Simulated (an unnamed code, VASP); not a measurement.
# ZnS (Sphalerite) in two plane-wave programs

Wanted: the spread between two codes on one cell, functional and k mesh. The structure shown comes from an earlier run, which isn't shown and may have moved the atoms alone.

Main program and level: unnamed code; plane waves, with VASP 6.6.1 beside it; PBEsol.

## Step 1: The structure

It takes space group F-43m (No. 216, cubic). The conventional cell has a = 5.499 Å, b = 5.499 Å, c = 5.499 Å, α = 90.00°, β = 90.00°, γ = 90.00°. Zn has 4 S at 2.38 Å nearest. S has 4 Zn at 2.38 Å nearest. Farther neighbours and most contacts between anions are not listed.

## Step 2: unnamed code: elastic constants, PBEsol

The unnamed code runs on its default PAW (the set named soft_2) files.

Elastic constants are differences of stresses under small strains, so they test the stress and the mesh.

Input file input.yaml:

```yaml
crystal:
  lattice:
    - [0.0, 2.7496617208, 2.7496617208]
    - [2.7496617208, 0.0, 2.7496617208]
    - [2.7496617208, 2.7496617208, 0.0]
  atoms:
    - { symbol: Zn, position: [0.0, 0.0, 0.0] }
    - { symbol: S, position: [0.25, 0.25, 0.25] }
kpoints:
  mp_grid: { grid: [2, 2, 2] }
hamiltonian:
  xc: pbesol
scf:
  occupations: { method: gaussian, width: 0.02 }
output:
  forces: true
  stress: true
  eigenvalues: true
elastic:
  mode: relaxed_ion
  stencil: two_point
```

Started as:

```sh
$ dft run input.yaml --threads 4 --pin off --max-ram 8192MiB --backend cpu --events-out ev --progress --plain --runs-dir out
```

Numbers of over 12 decimals in the logs are rounded to 6 here.

What it wrote:

```text
Engine: dft, aarch64-unknown-linux-gnu
Pseudopotentials: kind: paw
Pseudopotential: Zn, paw, valence charge 12, recommended cutoff 420 eV (normal), Zn.paw
Pseudopotential: S, paw, valence charge 6, recommended cutoff 420 eV (normal), S.paw
Functional definition: PBEsol
  exchange = pbesol_x
  correlation = pbesol_c
Crystal: 2 atoms, lattice volume = 41.578 Å³
Basis set: ecut = 420 eV, 869 PW (Γ), exchange–correlation on 54×54×54 points (8 copies of the dense FFT grid, shifted against one another)
Bands: 13, of which v1, the nominal top of the filled ones, is band 9 counted from 1 (8 counted from 0)
Symmetry: 24 space group operations
Space group: F-43m (ITA 216), of the structure as read, at distance tolerance 3.5e-5 Å
k-points: 3 of 8
Non-local potential: Zn, projectors of the file, l = 0: 2, l = 1: 2, l = 2: 3, l = 3: 1
Non-local potential: S, projectors of the file, l = 0: 2, l = 1: 2, l = 2: 2
PAW form: soft (Blöchl's): semilocal exchange-correlation on the pseudo side does not see the compensation charge
PAW frozen core: Zn, regenerated for the run's functional, and the local potential with it (the file was generated under x = pbe(κ = 0.804, μ = 0.219515), c = pbe(β = 0.066725))
PAW frozen core: S, regenerated for the run's functional, and the local potential with it (the file was generated under x = pbe(κ = 0.804, μ = 0.219515), c = pbe(β = 0.066725))
PAW one-centre angular grid: Zn, 590 points (default); XC on 64 Gauss nodes
PAW one-centre angular grid: S, 110 points (default); XC on 64 Gauss nodes
Initial density: superposition of atomic densities (neutral atoms: chi_scale 0, normalization atom), corrected by the library's trained network
Initial wavefunctions: pseudopotential atomic-orbital guess
Functional: x = pbesol(κ = 0.804, μ = 0.123457), c = pbesol(β = 0.046)
SCF iter   1: F=—  HF=-4166.172907 eV  |F-HF|=—  |Δ(HF+E_count)|=         —  Δρ=1.01e-2  dr2=7.91e-2  ethr=1.77e-3  ⟨swp⟩=6.0  Hψ=249  notcnv=0
preconditioner: auto → none  [insulator: Δε(μ)=1.696 eV  Ē_g=11.812 eV  σ=0.020 eV  W_gap=1.00  n_scr=14 (ndim 8)  ℏωp=24.4 eV  f_vac=0.038  D(μ)=0.00/eV (n_scr^D=0)  ε∞_Penn≈5.3]
SCF iter   2: F=—  HF=-4166.152062 eV  |F-HF|=—  |Δ(HF+E_count)|=   2.08e-2  Δρ=5.05e-3  dr2=7.91e-3  ethr=4.40e-4  ⟨swp⟩=3.3  Hψ=97  notcnv=0
SCF iter   3: F=—  HF=-4166.150697 eV  |F-HF|=—  |Δ(HF+E_count)|=   1.36e-3  Δρ=1.91e-3  dr2=1.22e-3  ethr=4.40e-5  ⟨swp⟩=2.3  Hψ=76  notcnv=0
SCF iter   4: F=—  HF=-4166.150851 eV  |F-HF|=—  |Δ(HF+E_count)|=   1.54e-4  Δρ=7.92e-4  dr2=2.42e-4  ethr=6.79e-6  ⟨swp⟩=2.0  Hψ=88  notcnv=0
SCF iter   5: F=—  HF=-4166.151029 eV  |F-HF|=—  |Δ(HF+E_count)|=   1.78e-4  Δρ=1.61e-4  dr2=1.07e-5  ethr=1.34e-6  ⟨swp⟩=2.0  Hψ=66  notcnv=0
SCF iter   6: F=—  HF=-4166.151047 eV  |F-HF|=—  |Δ(HF+E_count)|=   1.82e-5  Δρ=1.55e-5  dr2=8.36e-8  ethr=5.93e-8  ⟨swp⟩=2.0  Hψ=66  notcnv=0
SCF iter   7: F=—  HF=-4166.151048 eV  |F-HF|=—  |Δ(HF+E_count)|=   3.39e-7  Δρ=1.08e-6  dr2=4.09e-10  ethr=4.65e-10  ⟨swp⟩=2.3  Hψ=60  notcnv=0
SCF iter   8: F=—  HF=-4166.151048 eV  |F-HF|=—  |Δ(HF+E_count)|=  5.50e-10  Δρ=8.98e-8  dr2=1.80e-12  ethr=2.27e-12  ⟨swp⟩=2.0  Hψ=63  notcnv=0
SCF iter   9: F=-4166.151048 eV  HF=-4166.151048 eV  |F-HF|=9.09e-13  |Δ(HF+E_count)|=  6.37e-12  Δρ=1.07e-8  dr2=2.66e-14  ethr=1.00e-12  ⟨swp⟩=5.3  Hψ=147  notcnv=0
SCF 1 converged in 9 iterations: F = -4166.151048 eV  dr2 = 2.66e-14
  greatest PAW one-centre occupation: 0.984 electrons in one spin orbital (limit 2), on the Zn atom at site 0 (counted from 0), in its partial waves of l = 2
Crystal: 2 atoms, lattice volume = 41.495 Å³
Symmetry: 8 space group operations
k-points: 4 of 8
Initial density: handed on by an earlier stage of this run
Initial wavefunctions: those handed on with the density
iter 1 solved again at ethr=4.23e-8 eV; its pass at ethr=3.10e-3 eV (dr2=7.61e-6 eV) is discarded
[...]
preconditioner: auto → none  [insulator: Δε(μ)=1.615 eV  Ē_g=11.920 eV  σ=0.020 eV  W_gap=1.00  n_scr=14 (ndim 8)  ℏωp=24.5 eV  f_vac=0.073  D(μ)=0.00/eV (n_scr^D=0)  ε∞_Penn≈5.2]
[...]
SCF 7 converged in 7 iterations: F = -4166.151021 eV  dr2 = 9.61e-14
[...]
SCF 8 converged in 9 iterations: F = -4166.151018 eV  dr2 = 3.95e-14
relax step   1: F+E_penalty+E_count = -4166.15101809 eV  Δ(F+E_penalty+E_count) = +0.000e0 eV  max|allowed force component| = 5.616e-3 eV/Å  Δτ_max = 0.0000 Å  (9 SCF iters, accepted)
[...]
SCF iter   7: F=—  HF=-4166.151021 eV  |F-HF|=—  |Δ(HF+E_count)|=  5.46e-12  Δρ=6.70e-8  dr2=1.08e-12  ethr=7.78e-14 (applied; sched 1.00e-12)  ⟨swp⟩=2.0  Hψ=90  notcnv=0
SCF iter   8: F=-4166.151021 eV  HF=-4166.151021 eV  |F-HF|=9.09e-13  |Δ(HF+E_count)|=  9.09e-13  Δρ=7.54e-9  dr2=1.30e-14  ethr=1.00e-12  ⟨swp⟩=3.6  Hψ=289  notcnv=0
SCF 9 converged in 8 iterations: F = -4166.151021 eV  dr2 = 1.30e-14
relax step   2: F+E_penalty+E_count = -4166.15102146 eV  Δ(F+E_penalty+E_count) = -3.378e-6 eV  max|allowed force component| = 1.616e-7 eV/Å  Δτ_max = 0.0006 Å  (8 SCF iters, accepted)
iter 1 solved again at ethr=1.00e-12 eV; its pass at ethr=3.10e-3 eV (dr2=1.33e-11 eV) is discarded
SCF iter   1: F=—  HF=-4166.151017 eV  |F-HF|=—  |Δ(HF+E_count)|=         —  Δρ=3.73e-7  dr2=1.64e-11  ethr=1.00e-12  ⟨swp⟩=2.2  Hψ=443  notcnv=0
SCF iter   2: F=—  HF=-4166.151021 eV  |F-HF|=—  |Δ(HF+E_count)|=   4.27e-6  Δρ=2.69e-7  dr2=1.41e-11  ethr=9.14e-14 (applied; sched 1.00e-12)  ⟨swp⟩=3.0  Hψ=155  notcnv=0
SCF iter   3: F=—  HF=-4166.151021 eV  |F-HF|=—  |Δ(HF+E_count)|=  4.55e-12  Δρ=1.38e-7  dr2=2.25e-12  ethr=7.83e-14 (applied; sched 1.00e-12)  ⟨swp⟩=2.0  Hψ=93  notcnv=0
SCF iter   4: F=—  HF=-4166.151021 eV  |F-HF|=—  |Δ(HF+E_count)|=  9.09e-13  Δρ=1.05e-7  dr2=1.33e-12  ethr=1.25e-14 (applied; sched 1.00e-12)  ⟨swp⟩=1.0  Hψ=65  notcnv=0
SCF iter   5: F=—  HF=-4166.151021 eV  |F-HF|=—  |Δ(HF+E_count)|=  1.82e-12  Δρ=7.75e-8  dr2=7.17e-13  ethr=7.41e-15 (applied; sched 1.00e-12)  ⟨swp⟩=1.0  Hψ=65  notcnv=0
SCF iter   6: F=—  HF=-4166.151021 eV  |F-HF|=—  |Δ(HF+E_count)|=  1.82e-12  Δρ=4.23e-8  dr2=2.15e-13  ethr=3.98e-15 (applied; sched 1.00e-12)  ⟨swp⟩=1.0  Hψ=65  notcnv=0
SCF iter   7: F=-4166.151021 eV  HF=-4166.151021 eV  |F-HF|=9.09e-13  |Δ(HF+E_count)|=    0.00e0  Δρ=1.74e-8  dr2=3.55e-14  ethr=1.00e-12  ⟨swp⟩=4.2  Hψ=216  notcnv=0
SCF 10 converged in 7 iterations: F = -4166.151021 eV  dr2 = 3.55e-14
SCF converged after 9 iterations
Free energy (F): -4166.151048 eV
Harris-Foulkes:  -4166.151048 eV  (|F-HF|=9.09e-13)
Internal energy: -4166.151048 eV  (E = F + TS)
E sigma→0 (E₀):  -4166.151048 eV
Fermi energy:    6.171867 eV
--- Per-component energies (eV) ---
  E_band       = -3.103780
  E_kinetic    = 240.512857
  E_local      = -2079.719550  (includes V_loc(G=0)·N_el)
  E_nonlocal   = 644.740828
  E_hartree    = 867.493804
  E_xc         = -231.479993
  E_vxc        = -139.506996  (∫ρ·V_xc dr)
  E_paw        = -2376.904326  (= ΣΔE_a)
  E_vpaw       = -404.118183  (= ΣTr[D̂ρ^β])
  E_aug_tail   = -0.000336  (compensation charges beyond the density's cutoff)
  E_ewald      = -1231.653634
  E_core_change = 0.859304  (= ΣΔE_core)
  E_smearing   = -0.000000  (= −TS)
  E_closure    = -0.000000  (closes the sum)
  Σ components = -4166.151048   (vs F -4166.151048, Δ=0.00e0)
--- Forces (eV/Å), atoms counted from 1 ---
  atom   1  Zn     0.00000000    -0.00000000    -0.00000000
  atom   2  S     -0.00000000     0.00000000     0.00000000
  max |Σ_I F_I| component: 7.40e-17 eV/Å
--- Stress (GPa, compression-positive) ---
        0.005081      -0.000000      -0.000000
       -0.000000       0.005081       0.000000
       -0.000000       0.000000       0.005081
  P = ⅓ Tr σ = 0.0051 GPa (0.051 kbar)
--- Band table (eV) ---
  k-point 0: bands = [... 5 lower, -0.7955, 5.3668, 5.3668, 5.3668, 6.9766, 11.4340, 11.4340, 11.4340]
  k-point 1: bands = [... 5 lower, -0.5927, 0.2072, 4.5380, 4.5380, 8.2636, 11.9620, 11.9620, 13.7915]
  k-point 2: bands = [... 5 lower, -0.5734, 0.7564, 3.2443, 3.2443, 8.4931, 9.1346, 15.8215, 16.6989]
--- Elastic constants: 2 strain directions × 2 members + reference (group order 24) ---
  dense FFT box of the reference and of every strained cell: 27×27×27
  strains applied: 11, 23; error gains: componentwise 1.00 (the most a stress slope's error grows in a printed constant), spectral 1.73 (1 for all six strains in a standard setting)
  C = ∂σ_k/∂η_j (tension-positive GPa; Voigt order 11 22 33 23 13 12):
       100.017     49.531     49.531      0.000     -0.000     -0.000
        49.531    100.017     49.531      0.000     -0.000      0.000
        49.531     49.531    100.017      0.000      0.000     -0.000
        -0.000      0.000      0.000     50.212      0.000      0.000
         0.000      0.000     -0.000     -0.000     50.212      0.000
         0.000     -0.000      0.000     -0.000      0.000     50.212
  reference stress σ⁰ (GPa):     -0.005     -0.005     -0.005     -0.000      0.000      0.000
  C* (energy form; C + prestress term) asymmetry max|C*_kj − C*_jk| = 7.105e-15 GPa — a small one proves nothing (zero by symmetry where the batch's group is 432, −43m or m−3m); a large one is finite-difference/SCF noise where every solve meets its electron count
  moduli (Voigt/Reuss/Hill, GPa): K = 66.36/66.36/66.36   G = 40.22/35.98/38.10   E = 95.94   ν = 0.259
  mechanically stable: yes (min eigenvalue of sym C = 50.21 GPa)
  strain η (Voigt 11):  stress-route row diagonal C_11 = 100.02 GPa, energy-path curvature d²(F+E_count+ΔE)/dδ²/Ω₀ = 100.17 GPa
         δ    σ_11 (GPa)             F (eV)   n_scf  n_hpsi   n_pw
    -2.000e-3      -0.2055       -4166.1510255       8    1144    869   relax 0 steps, max|allowed force component| 1.11e-16 eV/Å
     2.000e-3       0.1945       -4166.1509653       5     891    869   relax 0 steps, max|allowed force component| 1.11e-16 eV/Å
  strain η (Voigt 23):  stress-route row diagonal C_44 = 50.21 GPa, energy-path curvature d²(F+E_count+ΔE)/dδ²/Ω₀ = 50.26 GPa
         δ    σ_23 (GPa)             F (eV)   n_scf  n_hpsi   n_pw
    -2.000e-3      -0.1004       -4166.1510215       7    1212    869   relax 3 steps, max|allowed force component| 3.31e-7 eV/Å
     2.000e-3       0.1004       -4166.1510215       7    1186    869   relax 2 steps, max|allowed force component| 1.62e-7 eV/Å
```

The job ended after 1.8 s (4 threads of Arm Neoverse V1, shared host; peak memory 0.31 GiB).

[end of part 1 of 2]

[Lines on the potential files, build, host, timing and source positions are cut from VASP's logs without a mark.]

[Logs are printed without paths, hosts, clocks, repeated set-up lines and the standing remarks that a program may print on its own settings, such as how far it seeks lower states.]

[Hosts, paths, dates, database ids (printed as entryN), source tags and the programs' standing remarks are cut or masked in the printed files.]

[VASP runs that did not converge can be left out without a line of their own.]
